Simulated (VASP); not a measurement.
# Ta2Se (scan) (P4/nmm) in VASP: a series of runs

Runs on Ta2Se (scan). Level: r2SCAN. Tasks: single point.

Program: VASP 6.6.1. These are calculated values, not measurements. Logs are shortened: lines on timing, memory, paths and dates and some standing lists are left out, and cuts for length are marked.

## (1) Starting point

It takes space group P4/nmm (No. 129, tetragonal). The conventional cell has a = 3.377 Å, b = 3.377 Å, c = 10.248 Å, α = 90.00°, β = 90.00°, γ = 90.00°. Ta (site symmetry 4mm) has 4 Se at 2.68 Å and 4 Ta at 2.89 Å as nearest neighbours. Ta (site symmetry 4mm) is surrounded by 9 Ta at 2.83 to 3.15 Å and 1 Se at 2.84 Å. Se (site symmetry 4mm) has 5 Ta at 2.68 to 2.84 Å as nearest neighbours.

## (2) Single point, r2SCAN (cell and atoms relaxed tightly for response)

Input file POSCAR:

```
Ta2Se
1.0
    3.3743699201      0.0000000000      0.0000000000
    0.0000000000      3.3743699201      0.0000000000
    0.0000000000      0.0000000000     10.3190057486
Ta Se
4 2
Direct
    0.5000000000      0.0000000000      0.7679048312
    0.0000000000      0.5000000000      0.2320951688
    0.5000000000      0.0000000000      0.0743212836
    0.0000000000      0.5000000000      0.9256787164
    0.5000000000      0.0000000000      0.3504651988
    0.0000000000      0.5000000000      0.6495348012
```

Input file INCAR.step1:

```
SYSTEM = Ta2Se
  PREC = Accurate
  ENCUT = 520
  ISMEAR = -1
  SIGMA = 0.15
  LREAL = .False.
  LASPH = .True.
  NELM = 100
  NBANDS = 37
  GGA = PE
  ALGO = Normal
  EDIFF = 1E-4
  LWAVE = .True.
  LCHARG = .False.
```

Input file INCAR.step2:

```
SYSTEM = Ta2Se
  PREC = Accurate
  ENCUT = 520
  EDIFF = 1E-7
  ISMEAR = -1
  SIGMA = 0.15
  LREAL = .False.
  LASPH = .True.
  NELM = 100
  ALGO = Normal
  ISIF = 2
  LWAVE = .False.
  LCHARG = .False.
  METAGGA = R2SCAN
  LMIXTAU = .True.
  NBANDS = 37
  ISTART = 1
```

Input file KPOINTS:

```
Automatic mesh
0
Gamma
  10 10 4
  0 0 0
```

Potentials or basis: VASP PAW PBE potentials, release 64 (Ta_pv, Se).

Run with:

```bash
> cat potpaw_PBE.64/Ta_pv/POTCAR potpaw_PBE.64/Se/POTCAR > POTCAR
> cp INCAR.step1 INCAR
> mpirun -np 1 vasp_std > vasp.out
> cp INCAR.step2 INCAR
> mpirun -np 1 vasp_std > vasp.out
```

OUTCAR:

```text
SYSTEM = Ta2Se
   PREC = Accurate
   ENCUT = 520
   EDIFF = 1E-7
   ISMEAR = -1
   LREAL = .False.
   LASPH = .True.
   NELM = 100
   ISIF = 2
   METAGGA = R2SCAN
   ISTART = 1

 ion  position               nearest neighbor table
   1  0.500  0.000  0.768-   6 2.68   6 2.68   6 2.68   6 2.68   4 2.89   4 2.89   4 2.89   4 2.89
                             3 3.16
   2  0.000  0.500  0.232-   5 2.68   5 2.68   5 2.68   5 2.68   3 2.89   3 2.89   3 2.89   3 2.89
                             4 3.16
   3  0.500  0.000  0.074-   4 2.84   4 2.84   4 2.84   4 2.84   5 2.85   2 2.89   2 2.89   2 2.89
                             2 2.89   1 3.16
   4  0.000  0.500  0.926-   3 2.84   3 2.84   3 2.84   3 2.84   6 2.85   1 2.89   1 2.89   1 2.89
                             1 2.89   2 3.16
   5  0.500  0.000  0.350-   2 2.68   2 2.68   2 2.68   2 2.68   3 2.85
   6  0.000  0.500  0.650-   1 2.68   1 2.68   1 2.68   1 2.68   4 2.85

  LATTYP: Found a simple tetragonal cell.
 ALAT       =     3.3743699201
 C/A-ratio  =     3.0580540939

  Lattice vectors:

 A1 = (   3.3743699201,   0.0000000000,   0.0000000000)
 A2 = (   0.0000000000,   3.3743699201,   0.0000000000)
 A3 = (   0.0000000000,   0.0000000000,  10.3190057486)

Analysis of symmetry for initial positions (statically):
=====================================================================
 Subroutine PRICEL returns:
 Original cell was already a primitive cell.

 Routine SETGRP: Setting up the symmetry group for a
 simple tetragonal supercell.

 Subroutine GETGRP returns: Found 16 space group operations
 (whereof  8 operations were pure point group operations)
 out of a pool of 16 trial point group operations.

The static configuration has the point symmetry D_2d.
 The point group associated with its full space group is D_4h.

Analysis of symmetry for dynamics (positions and initial velocities):
=====================================================================
 Subroutine PRICEL returns:
 Original cell was already a primitive cell.

 Routine SETGRP: Setting up the symmetry group for a
 simple tetragonal supercell.

 Subroutine GETGRP returns: Found 16 space group operations
 (whereof  8 operations were pure point group operations)
 out of a pool of 16 trial point group operations.

The dynamic configuration has the point symmetry D_2d.
 The point group associated with its full space group is D_4h.

 Subroutine INISYM returns: Found 16 space group operations
 (whereof  8 operations are pure point group operations),
 and found     1 'primitive' translations

----------------------------------------------------------------------------------------

                                     Primitive cell

  volume of cell :     117.4960

  direct lattice vectors                    reciprocal lattice vectors
     3.374369920  0.000000000  0.000000000     0.296351622  0.000000000  0.000000000
     0.000000000  3.374369920  0.000000000     0.000000000  0.296351622  0.000000000
     0.000000000  0.000000000 10.319005749     0.000000000  0.000000000  0.096908561

  length of vectors
     3.374369920  3.374369920 10.319005749     0.296351622  0.296351622  0.096908561

  position of ions in fractional coordinates (direct lattice)
     0.500000000  0.000000000  0.767904831
     0.000000000  0.500000000  0.232095169
     0.500000000  0.000000000  0.074321284
     0.000000000  0.500000000  0.925678716
     0.500000000  0.000000000  0.350465199
     0.000000000  0.500000000  0.649534801

  ion indices of the primitive-cell ions
   primitive index   ion index
                 1           1
                 2           2
                 3           3
                 4           4
                 5           5
                 6           6

----------------------------------------------------------------------------------------

 KPOINTS: Automatic mesh

Automatic generation of k-mesh.
 Grid dimensions read from file:
 generate k-points for:   10   10    4

 Generating k-lattice:

  Cartesian coordinates                     Fractional coordinates (reciprocal lattice)
     0.029635162  0.000000000  0.000000000     0.100000000  0.000000000  0.000000000
     0.000000000  0.029635162  0.000000000     0.000000000  0.100000000  0.000000000
     0.000000000  0.000000000  0.024227140     0.000000000  0.000000000  0.250000000

  Length of vectors
     0.029635162  0.029635162  0.024227140

  Shift w.r.t. Gamma in fractional coordinates (k-lattice)
     0.000000000  0.000000000  0.000000000

 Subroutine IBZKPT returns following result:
 ===========================================

 Found     63 irreducible k-points:

 Following reciprocal coordinates:
            Coordinates               Weight
  0.000000  0.000000  0.000000      1.000000
  0.100000  0.000000  0.000000      4.000000
  0.200000  0.000000  0.000000      4.000000
  0.300000  0.000000  0.000000      4.000000
  0.400000  0.000000  0.000000      4.000000
  0.500000  0.000000  0.000000      2.000000
[... 16 lines left out ...]
  0.100000  0.000000  0.250000      8.000000
  0.200000  0.000000  0.250000      8.000000
 [... further k-points ...]
   k-points           NKPTS =     63   k-points in BZ     NKDIM =     63   number of bands    NBANDS=     37
   number of dos      NEDOS =    301   number of ions     NIONS =      6
   total plane-waves  NPLWV =  62720
   dimension x,y,z NGX =    28 NGY =   28 NGZ =   80
   dimension x,y,z NGXF=    56 NGYF=   56 NGZF=  160
   ions per type =               4   2
   NGX,Y,Z   is equivalent  to a cutoff of  13.79, 13.79, 12.89 a.u.
   NGXF,Y,Z  is equivalent  to a cutoff of  27.59, 27.59, 25.78 a.u.
 SYSTEM =  Ta2Se
   PREC   = accura    normal or accurate (medium, high low for compatibility)
   ISTART =      1    job   : 0-new  1-cont  2-samecut
   ICHARG =      0    charge: 1-file 2-atom 10-const
   ISPIN  =      1    spin polarized calculation?
   LNONCOLLINEAR =      F non collinear calculations
   LSORBIT =      F    spin-orbit coupling
   LASPH  =      T    aspherical Exc in radial PAW
   ENCUT  =  520.0 eV  38.22 Ry    6.18 a.u.   6.27  6.27 19.19*2*pi/ulx,y,z
   NELM   =    100;   NELMIN=  2; NELMDL=  0     # of ELM steps
   EDIFF  = 0.1E-06   stopping-criterion for ELM
   LREAL  =      F    real-space projection
   EDIFFG = 0.1E-05   stopping-criterion for IOM
   NSW    =      0    number of steps for IOM
   IBRION =     -1    ionic relax: 0-MD 1-quasi-New 2-CG
   NFREE  =      0    steps in history (QN), initial steepest desc. (CG)
   ISIF   =      2    stress and relaxation
   ISYM   =      2    0-nonsym 1-usesym 2-fastsym
   POTIM  = 0.5000    time-step for ionic-motion
   TEBEG  =    0.0;   TEEND  =   0.0 temperature during run
   PSTRESS=    0.0 pullay stress
   NELECT =      56.0000    total number of electrons
   NUPDOWN=      -1.0000    fix difference up-down
   EMIN   =  10.00;   EMAX   =-10.00  energy-range for DOS
   EFERMI =   0.00;   METHOD = LEGACY
   ISMEAR =    -1;   SIGMA  =   0.15  broadening in eV -4-tet -1-fermi 0-gaus
   EFERMI_NEDOS =   21; number of points for ismear=-14 and -15
   IALGO  =     38    algorithm
   IMIX   =      4    mixing-type and parameters
     AMIX     =   0.40;   BMIX     =  1.00
     AMIX_MAG =   1.60;   BMIX_MAG =  1.00
  volume/ion in A,a.u.               =      19.58       132.15
  Fermi-wavevector in a.u.,A,eV,Ry     =   1.278782  2.416547 22.249373  1.635283
  Thomas-Fermi vector in A             =   2.411305
   LORBIT       =      0    0 simple, 1 ext, 2 COOP (PROOUT), +10 PAW based schemes
   METAGGA = R2SCAN    functional components
   LHFCALC =     F    Hartree Fock is set to
   AEXX    =    0.0000 exact exchange contribution
   IVDW    =     0    specifies the selected vdW correction
   LEPSILON=     F    determine dielectric tensor
   LRPA    =     F    only Hartree local field effects (RPA)
 non-spin polarized calculation
  energy-cutoff  :      520.00
  volume of cell :      117.50
 maximum number of plane-waves:      3188
 NGX is ok and might be reduce to    28
   NGX = 13   NGY = 13   NGZ = 39

 number of electron      56.0000003 magnetization

 Free energy of the ion-electron system (eV)
  ---------------------------------------------------
  ext. energy  EPLUGINS =         0.00000000
  ---------------------------------------------------
  free energy    TOTEN  =      -226.18620256 eV

  energy without entropy =     -225.94425030  energy(sigma->0) =     -226.06522643

 E-fermi :   5.8363     XC(G=0): -12.2897

 val. band max:        5.8215893626   @ k =   0.2000   0.2000   0.5000
 cond. band min:       5.8475713199   @ k =   0.3000   0.0000   0.0000
 fundamental gap:      0.0259819572
 Fermi energy:         5.8362717181

 k-point     1 :       0.0000    0.0000    0.0000
  band No.  band energies     occupation
      1     -30.4230      2.00000
      2     -30.4230      2.00000
      3     -30.4044      2.00000
      4     -30.4044      2.00000
      5     -30.3620      2.00000
      6     -30.3135      2.00000
[... 29 lines left out ...]
     36       8.3996      0.00000
     37       8.6410      0.00000

 k-point     2 :       0.1000    0.0000    0.0000
  band No.  band energies     occupation
      1     -30.4418      2.00000
      2     -30.4337      2.00000
      3     -30.4168      2.00000
      4     -30.4001      2.00000
      5     -30.3684      2.00000
      6     -30.3130      2.00000
[... 29 lines left out ...]
     36       8.6793      0.00000
     37       8.8824      0.00000

 k-point     3 :       0.2000    0.0000    0.0000
  band No.  band energies     occupation
      1     -30.5041      2.00000
      2     -30.4916      2.00000
      3     -30.4005      2.00000
      4     -30.3887      2.00000
      5     -30.3849      2.00000
      6     -30.3151      2.00000
[... 29 lines left out ...]
     36       8.6447      0.00000
     37       9.2049      0.00000
[... 761 lines left out ...]
 k-point    23 :       0.1000    0.0000    0.2500
  band No.  band energies     occupation
      1     -30.4418      2.00000
      2     -30.4337      2.00000
      3     -30.4168      2.00000
      4     -30.4001      2.00000
      5     -30.3684      2.00000
      6     -30.3129      2.00000
[... 29 lines left out ...]
     36       8.4929      0.00000
     37       9.0112      0.00000

 k-point    24 :       0.2000    0.0000    0.2500
  band No.  band energies     occupation
      1     -30.5042      2.00000
      2     -30.4916      2.00000
      3     -30.4005      2.00000
      4     -30.3887      2.00000
      5     -30.3850      2.00000
      6     -30.3150      2.00000
[... 29 lines left out ...]
     36       8.7172      0.00000
     37       9.1974      0.00000

 [... further k-points ...]
[... 5 lines left out ...]
  --------------------------------------------------------------------------------------
  -------------------------------------------------------------------------------------
  Total        0.3543276      0.3543276      0.3530749      0.0000000      0.0000000      0.0000000
  in kB        4.8316152      4.8316152      4.8145334      0.0000000      0.0000000      0.0000000
  external PRESSURE =       4.8259213 kB  Pullay stress =       0.0000000 kB

 VOLUME and BASIS-vectors are now :
 -----------------------------------------------------------------------------
  energy-cutoff  :      520.00
  volume of cell :      117.50
      direct lattice vectors                 reciprocal lattice vectors
     3.374369920  0.000000000  0.000000000     0.296351622  0.000000000  0.000000000
     0.000000000  3.374369920  0.000000000     0.000000000  0.296351622  0.000000000
     0.000000000  0.000000000 10.319005749     0.000000000  0.000000000  0.096908561

 POSITION                                       TOTAL-FORCE (eV/Angst)
 -----------------------------------------------------------------------------------
      1.68718      0.00000      7.92401        -0.000000      0.000000     -0.000506
      0.00000      1.68718      2.39499        -0.000000      0.000000      0.000506
      1.68718      0.00000      0.76692        -0.000000      0.000000      0.001190
      0.00000      1.68718      9.55208         0.000000     -0.000000     -0.001190
      1.68718      0.00000      3.61645         0.000000     -0.000000      0.048592
      0.00000      1.68718      6.70255        -0.000000      0.000000     -0.048592
 -----------------------------------------------------------------------------------
    total drift:                               -0.000000      0.000000      0.000000

  FREE ENERGIE OF THE ION-ELECTRON SYSTEM (eV)
  ---------------------------------------------------
  free  energy   TOTEN  =      -226.1862025646 eV

  energy  without entropy=     -225.9442502979  energy(sigma->0) =     -226.06522643
```

It took 11 min on 1 thread of Intel Xeon Platinum 8559C (Emerald Rapids), shared host; peak memory 0.4 GiB.

What came out:

- Free energy: -226.1862 eV
- Pressure: 0.5 GPa
- Largest force: 0.049 eV/Å
- Band gap on the k mesh: none (metal or under the smearing width)

Forces on the atoms (eV/Å):
```
Ta   0.000  0.000 -0.001
Ta   0.000  0.000  0.001
Ta   0.000  0.000  0.001
Ta   0.000  0.000 -0.001
Se   0.000  0.000  0.049
Se   0.000  0.000 -0.049
```

Levels at points of the mesh, in eV from the Fermi level:
| k point | band 24 | band 25 | band 26 | band 27 | band 28 | band 29 | band 30 | band 31 | band 32 | band 33 |
| --- | --- | --- | --- | --- | --- | --- | --- | --- | --- | --- |
| (0.00, 0.00, 0.00) | -2.87 | -1.04 | -0.06 | 0.22 | 0.22 | 0.40 | 0.40 | 0.80 | 1.39 | 1.83 |
| (0.50, 0.00, 0.00) | -1.83 | -1.46 | -1.46 | -1.25 | -1.25 | 0.68 | 0.68 | 1.42 | 1.42 | 2.75 |
| (0.50, 0.50, 0.00) | -2.19 | -2.00 | -2.00 | -0.57 | -0.57 | 1.54 | 1.54 | 3.00 | 3.00 | 3.48 |
| (0.00, 0.00, 0.50) | -2.89 | -1.02 | -0.06 | 0.22 | 0.22 | 0.39 | 0.39 | 0.78 | 0.80 | 1.63 |
| (0.50, 0.00, 0.50) | -2.21 | -1.47 | -1.47 | -1.14 | -1.14 | 0.83 | 0.83 | 1.51 | 1.51 | 2.65 |
| (0.50, 0.50, 0.50) | -2.19 | -2.00 | -2.00 | -0.55 | -0.55 | 1.18 | 1.18 | 3.17 | 3.17 | 3.39 |

Caveat: the PAW data sets were made with another functional, which shifts forces and pressure a little.

[end of part 1 of 2]
